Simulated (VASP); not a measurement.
# Li3Pb (Fm-3m) in VASP: single point with r2SCAN

Aim: the single point of Li3Pb with r2SCAN.

All numbers are computed with VASP 6.6.1; they aren't measurements. Logs are shortened: lines on timing, memory, paths and dates and some standing lists are left out, and cuts for length are marked.

## 1. The cell of the first run

The structure is cubic, space group Fm-3m (No. 225). The conventional cell has a = 6.687 Å, b = 6.687 Å, c = 6.687 Å, α = 90.00°, β = 90.00°, γ = 90.00°. Within 3.8 Å of Li (site symmetry m-3m) lie 8 Li at 2.90 Å and 6 Pb at 3.34 Å. Within 3.8 Å of Li (site symmetry -43m) lie 10 Li at 2.90 to 3.34 Å and 4 Pb at 2.90 Å. Within 3.8 Å of Pb (site symmetry m-3m) lie 14 Li at 2.90 to 3.34 Å.

## 2. Single point, r2SCAN

POSCAR reads:

```
Li3Pb
1.0
    0.0000000000      3.3435000000      3.3435000000
    3.3435000000      0.0000000000      3.3435000000
    3.3435000000      3.3435000000      0.0000000000
Li Pb
3 1
Direct
    0.5000000000      0.5000000000      0.5000000000
    0.2500000000      0.2500000000      0.2500000000
    0.7500000000      0.7500000000      0.7500000000
    0.0000000000      0.0000000000      0.0000000000
```

INCAR.step1 reads:

```
SYSTEM = Li3Pb
PREC = Accurate
ENCUT = 520
ISMEAR = -1
SIGMA = 0.15
LREAL = .False.
LASPH = .True.
NELM = 100
NBANDS = 20
GGA = PE
ALGO = Normal
EDIFF = 1E-4
LWAVE = .True.
LCHARG = .False.
```

INCAR.step2 reads:

```
SYSTEM = Li3Pb
PREC = Accurate
ENCUT = 520
EDIFF = 1E-6
ISMEAR = -1
SIGMA = 0.15
LREAL = .False.
LASPH = .True.
NELM = 100
ALGO = Normal
ISIF = 2
LWAVE = .False.
LCHARG = .False.
METAGGA = R2SCAN
LMIXTAU = .True.
NBANDS = 20
ISTART = 1
```

KPOINTS reads:

```
Automatic mesh
0
Gamma
  6 6 6
  0 0 0
```

Potentials or basis: VASP PAW PBE potentials, release 64 (Li_sv, Pb_d).

Run with:

```console
> cat potpaw_PBE.64/Li_sv/POTCAR potpaw_PBE.64/Pb_d/POTCAR > POTCAR
> cp INCAR.step1 INCAR
> mpirun -np 1 vasp_std > vasp.out
> cp INCAR.step2 INCAR
> mpirun -np 1 vasp_std > vasp.out
```

OUTCAR:

```text
SYSTEM = Li3Pb
   PREC = Accurate
   ENCUT = 520
   EDIFF = 1E-6
   ISMEAR = -1
   LREAL = .False.
   LASPH = .True.
   NELM = 100
   ISIF = 2
   METAGGA = R2SCAN
   ISTART = 1

 ion  position               nearest neighbor table
   1  0.500  0.500  0.500-   4 3.34   4 3.34   4 3.34   4 3.34   4 3.34   4 3.34
   2  0.250  0.250  0.250-   4 2.90   4 2.90   4 2.90   4 2.90
   3  0.750  0.750  0.750-   4 2.90   4 2.90   4 2.90   4 2.90
   4  0.000  0.000  0.000-   3 2.90   3 2.90   3 2.90   2 2.90   3 2.90   2 2.90   2 2.90   2 2.90
                             1 3.34   1 3.34   1 3.34   1 3.34   1 3.34   1 3.34

  LATTYP: Found a face centered cubic cell.
 ALAT       =     6.6870000000

  Lattice vectors:

 A1 = (   0.0000000000,   3.3435000000,   3.3435000000)
 A2 = (   3.3435000000,   0.0000000000,   3.3435000000)
 A3 = (   3.3435000000,   3.3435000000,   0.0000000000)

Analysis of symmetry for initial positions (statically):
=====================================================================
 Subroutine PRICEL returns:
 Original cell was already a primitive cell.

 Routine SETGRP: Setting up the symmetry group for a
 face centered cubic supercell.

 Subroutine GETGRP returns: Found 48 space group operations
 (whereof 48 operations were pure point group operations)
 out of a pool of 48 trial point group operations.

The static configuration has the point symmetry O_h .

Analysis of symmetry for dynamics (positions and initial velocities):
=====================================================================
 Subroutine PRICEL returns:
 Original cell was already a primitive cell.

 Routine SETGRP: Setting up the symmetry group for a
 face centered cubic supercell.

 Subroutine GETGRP returns: Found 48 space group operations
 (whereof 48 operations were pure point group operations)
 out of a pool of 48 trial point group operations.

The dynamic configuration has the point symmetry O_h .

 Subroutine INISYM returns: Found 48 space group operations
 (whereof 48 operations are pure point group operations),
 and found     1 'primitive' translations

----------------------------------------------------------------------------------------

                                     Primitive cell

  volume of cell :      74.7539

  direct lattice vectors                    reciprocal lattice vectors
     0.000000000  3.343500000  3.343500000    -0.149543891  0.149543891  0.149543891
     3.343500000  0.000000000  3.343500000     0.149543891 -0.149543891  0.149543891
     3.343500000  3.343500000  0.000000000     0.149543891  0.149543891 -0.149543891

  length of vectors
     4.728423046  4.728423046  4.728423046     0.259017617  0.259017617  0.259017617

  position of ions in fractional coordinates (direct lattice)
     0.500000000  0.500000000  0.500000000
     0.250000000  0.250000000  0.250000000
     0.750000000  0.750000000  0.750000000
     0.000000000  0.000000000  0.000000000

  ion indices of the primitive-cell ions
   primitive index   ion index
                 1           1
                 2           2
                 3           3
                 4           4

----------------------------------------------------------------------------------------

 KPOINTS: Automatic mesh

Automatic generation of k-mesh.
 Grid dimensions read from file:
 generate k-points for:    6    6    6

 Generating k-lattice:

  Cartesian coordinates                     Fractional coordinates (reciprocal lattice)
    -0.024923982  0.024923982  0.024923982     0.166666667  0.000000000  0.000000000
     0.024923982 -0.024923982  0.024923982     0.000000000  0.166666667  0.000000000
     0.024923982  0.024923982 -0.024923982     0.000000000  0.000000000  0.166666667

  Length of vectors
     0.043169603  0.043169603  0.043169603

  Shift w.r.t. Gamma in fractional coordinates (k-lattice)
     0.000000000  0.000000000  0.000000000

 Subroutine IBZKPT returns following result:
 ===========================================

 Found     16 irreducible k-points:

 Following reciprocal coordinates:
            Coordinates               Weight
  0.000000  0.000000  0.000000      1.000000
  0.166667  0.000000  0.000000      8.000000
  0.333333  0.000000  0.000000      8.000000
  0.500000  0.000000  0.000000      4.000000
  0.166667  0.166667  0.000000      6.000000
  0.333333  0.166667  0.000000     24.000000
[... 8 lines left out ...]
 -0.333333  0.333333  0.166667     24.000000
 -0.333333  0.500000  0.166667     12.000000
   k-points           NKPTS =     16   k-points in BZ     NKDIM =     16   number of bands    NBANDS=     20
   number of dos      NEDOS =    301   number of ions     NIONS =      4
   total plane-waves  NPLWV =  46656
   dimension x,y,z NGX =    36 NGY =   36 NGZ =   36
   dimension x,y,z NGXF=    72 NGYF=   72 NGZF=   72
   ions per type =               3   1
   NGX,Y,Z   is equivalent  to a cutoff of  12.66, 12.66, 12.66 a.u.
   NGXF,Y,Z  is equivalent  to a cutoff of  25.31, 25.31, 25.31 a.u.
 SYSTEM =  Li3Pb
   PREC   = accura    normal or accurate (medium, high low for compatibility)
   ISTART =      1    job   : 0-new  1-cont  2-samecut
   ICHARG =      0    charge: 1-file 2-atom 10-const
   ISPIN  =      1    spin polarized calculation?
   LNONCOLLINEAR =      F non collinear calculations
   LSORBIT =      F    spin-orbit coupling
   LASPH  =      T    aspherical Exc in radial PAW
   ENCUT  =  520.0 eV  38.22 Ry    6.18 a.u.   8.79  8.79  8.79*2*pi/ulx,y,z
   NELM   =    100;   NELMIN=  2; NELMDL=  0     # of ELM steps
   EDIFF  = 0.1E-05   stopping-criterion for ELM
   LREAL  =      F    real-space projection
   EDIFFG = 0.1E-04   stopping-criterion for IOM
   NSW    =      0    number of steps for IOM
   IBRION =     -1    ionic relax: 0-MD 1-quasi-New 2-CG
   NFREE  =      0    steps in history (QN), initial steepest desc. (CG)
   ISIF   =      2    stress and relaxation
   ISYM   =      2    0-nonsym 1-usesym 2-fastsym
   POTIM  = 0.5000    time-step for ionic-motion
   TEBEG  =    0.0;   TEEND  =   0.0 temperature during run
   PSTRESS=    0.0 pullay stress
   NELECT =      23.0000    total number of electrons
   NUPDOWN=      -1.0000    fix difference up-down
   EMIN   =  10.00;   EMAX   =-10.00  energy-range for DOS
   EFERMI =   0.00;   METHOD = LEGACY
   ISMEAR =    -1;   SIGMA  =   0.15  broadening in eV -4-tet -1-fermi 0-gaus
   EFERMI_NEDOS =   21; number of points for ismear=-14 and -15
   IALGO  =     38    algorithm
   IMIX   =      4    mixing-type and parameters
     AMIX     =   0.40;   BMIX     =  1.00
     AMIX_MAG =   1.60;   BMIX_MAG =  1.00
  volume/ion in A,a.u.               =      18.69       126.12
  Fermi-wavevector in a.u.,A,eV,Ry     =   1.105196  2.088518 16.618959  1.221459
  Thomas-Fermi vector in A             =   2.241680
   LORBIT       =      0    0 simple, 1 ext, 2 COOP (PROOUT), +10 PAW based schemes
   METAGGA = R2SCAN    functional components
   LHFCALC =     F    Hartree Fock is set to
   AEXX    =    0.0000 exact exchange contribution
   IVDW    =     0    specifies the selected vdW correction
   LEPSILON=     F    determine dielectric tensor
   LRPA    =     F    only Hartree local field effects (RPA)
 non-spin polarized calculation
  energy-cutoff  :      520.00
  volume of cell :       74.75
 maximum number of plane-waves:      2044
   NGX = 17   NGY = 17   NGZ = 17

 number of electron      23.0000033 magnetization

 Free energy of the ion-electron system (eV)
  ---------------------------------------------------
  ext. energy  EPLUGINS =         0.00000000
  ---------------------------------------------------
  free energy    TOTEN  =       -65.09004583 eV

  energy without entropy =      -64.99822806  energy(sigma->0) =      -65.04413694

 E-fermi :   3.4785     XC(G=0):  -9.3678

 val. band max:        3.4322032537   @ k =   0.3333   0.1667   0.0000
 cond. band min:       3.7038917637   @ k =   0.1667   0.1667   0.0000
 fundamental gap:      0.2716885100
 Fermi energy:         3.4784914608

 k-point     1 :       0.0000    0.0000    0.0000
  band No.  band energies     occupation
      1     -44.7246      2.00000
      2     -44.1553      2.00000
      3     -44.1481      2.00000
      4     -13.2149      2.00000
      5     -13.2149      2.00000
      6     -13.2149      2.00000
[... 12 lines left out ...]
     19       9.1784      0.00000
     20      11.8884      0.00000

 k-point     2 :       0.1667    0.0000    0.0000
  band No.  band energies     occupation
      1     -44.7245      2.00000
      2     -44.1548      2.00000
      3     -44.1487      2.00000
      4     -13.2119      2.00000
      5     -13.2115      2.00000
      6     -13.2115      2.00000
[... 12 lines left out ...]
     19       9.7014      0.00000
     20      13.5171      0.00000

 k-point     3 :       0.3333    0.0000    0.0000
  band No.  band energies     occupation
      1     -44.7243      2.00000
      2     -44.1536      2.00000
      3     -44.1500      2.00000
      4     -13.2062      2.00000
      5     -13.2062      2.00000
      6     -13.2058      2.00000
[... 12 lines left out ...]
     19      12.4312      0.00000
     20      14.9944      0.00000

 k-point     4 :       0.5000    0.0000    0.0000
  band No.  band energies     occupation
      1     -44.7243      2.00000
      2     -44.1519      2.00000
      3     -44.1518      2.00000
      4     -13.2046      2.00000
      5     -13.2046      2.00000
      6     -13.2027      2.00000
[... 12 lines left out ...]
     19      13.4088      0.00000
     20      13.4095      0.00000

 k-point     5 :       0.1667    0.1667    0.0000
  band No.  band energies     occupation
      1     -44.7245      2.00000
      2     -44.1547      2.00000
      3     -44.1489      2.00000
      4     -13.2151      2.00000
      5     -13.2079      2.00000
      6     -13.2079      2.00000
[... 12 lines left out ...]
     19       9.9924      0.00000
     20      12.2181      0.00000

 k-point     6 :       0.3333    0.1667    0.0000
  band No.  band energies     occupation
      1     -44.7244      2.00000
      2     -44.1539      2.00000
      3     -44.1497      2.00000
      4     -13.2118      2.00000
      5     -13.2016      2.00000
      6     -13.2015      2.00000
[... 12 lines left out ...]
     19      12.1265      0.00000
     20      14.1306      0.00000

 k-point     7 :       0.5000    0.1667    0.0000
  band No.  band energies     occupation
      1     -44.7243      2.00000
      2     -44.1525      2.00000
      3     -44.1513      2.00000
      4     -13.2063      2.00000
      5     -13.1993      2.00000
      6     -13.1990      2.00000
[... 12 lines left out ...]
     19      13.8320      0.00000
     20      13.9089      0.00000
[... 93 lines left out ...]
 k-point    12 :      -0.3333    0.3333    0.0000
  band No.  band energies     occupation
      1     -44.7242      2.00000
      2     -44.1519      2.00000
      3     -44.1519      2.00000
      4     -13.2064      2.00000
      5     -13.1941      2.00000
      6     -13.1929      2.00000
[... 12 lines left out ...]
     19      12.5662      0.00000
     20      15.5244      0.00000

 k-point    13 :       0.5000    0.5000    0.0000
  band No.  band energies     occupation
      1     -44.7242      2.00000
      2     -44.1532      2.00000
      3     -44.1507      2.00000
      4     -13.2153      2.00000
      5     -13.1861      2.00000
      6     -13.1861      2.00000
[... 12 lines left out ...]
     19      14.4910      0.00000
     20      14.5095      0.00000

 k-point    14 :       0.5000    0.3333    0.1667
  band No.  band energies     occupation
      1     -44.7243      2.00000
      2     -44.1531      2.00000
      3     -44.1507      2.00000
      4     -13.2081      2.00000
      5     -13.1992      2.00000
      6     -13.1934      2.00000
[... 12 lines left out ...]
     19      12.8962      0.00000
     20      14.5781      0.00000

 k-point    15 :      -0.3333    0.3333    0.1667
  band No.  band energies     occupation
      1     -44.7242      2.00000
      2     -44.1519      2.00000
      3     -44.1519      2.00000
      4     -13.2021      2.00000
      5     -13.2015      2.00000
      6     -13.1901      2.00000
[... 12 lines left out ...]
     19      13.8024      0.00000
     20      14.1256      0.00000

 k-point    16 :      -0.3333    0.5000    0.1667
  band No.  band energies     occupation
      1     -44.7242      2.00000
      2     -44.1525      2.00000
      3     -44.1513      2.00000
      4     -13.2081      2.00000
      5     -13.1935      2.00000
      6     -13.1861      2.00000
[... 12 lines left out ...]
     19      13.6991      0.00000
     20      14.5028      0.00000

------------------------ aborting loop because EDIFF is reached ----------------------------------------

  FORCE on cell =-STRESS in cart. coord.  units (eV):
  Direction    XX          YY          ZZ          XY          YZ          ZX
  --------------------------------------------------------------------------------------
  -------------------------------------------------------------------------------------
  Total       -0.2354250     -0.2354250     -0.2354250      0.0000000      0.0000000      0.0000000
  in kB       -5.0457908     -5.0457908     -5.0457908      0.0000000      0.0000000      0.0000000
  external PRESSURE =      -5.0457908 kB  Pullay stress =       0.0000000 kB

 VOLUME and BASIS-vectors are now :
 -----------------------------------------------------------------------------
  energy-cutoff  :      520.00
  volume of cell :       74.75
      direct lattice vectors                 reciprocal lattice vectors
     0.000000000  3.343500000  3.343500000    -0.149543891  0.149543891  0.149543891
     3.343500000  0.000000000  3.343500000     0.149543891 -0.149543891  0.149543891
     3.343500000  3.343500000  0.000000000     0.149543891  0.149543891 -0.149543891

 POSITION                                       TOTAL-FORCE (eV/Angst)
 -----------------------------------------------------------------------------------
      3.34350      3.34350      3.34350        -0.000000      0.000000     -0.000000
      1.67175      1.67175      1.67175        -0.000000     -0.000000     -0.000000
      5.01525      5.01525      5.01525         0.000000      0.000000      0.000000
      0.00000      0.00000      0.00000        -0.000000      0.000000     -0.000000
 -----------------------------------------------------------------------------------
    total drift:                               -0.000000      0.000000      0.000000

  FREE ENERGIE OF THE ION-ELECTRON SYSTEM (eV)
  ---------------------------------------------------
  free  energy   TOTEN  =       -65.0900458277 eV

  energy  without entropy=      -64.9982280550  energy(sigma->0) =      -65.04413694
```

Run time: 2.4 min. Hardware: 1 thread of Intel Xeon Platinum 8259CL at 2.50GHz (Skylake/Cascade Lake), shared host; peak memory 0.22 GiB.

Results:

* Free energy: -65.0900 eV
* Band gap on the k mesh: zero (an odd number of electrons rules out a gap without spin polarisation)

Caveat: the cutoff is under 1.25 times the usual one of these potentials, so pressure, stress and relaxed cells hold a basis-set (Pulay) error; the PAW data sets were made with another functional, which shifts forces and pressure a little; spin-orbit coupling is left out, which moves the levels of the heavy elements.

The gap in the log of VASP goes by the Fermi energy; the results here count the filled bands.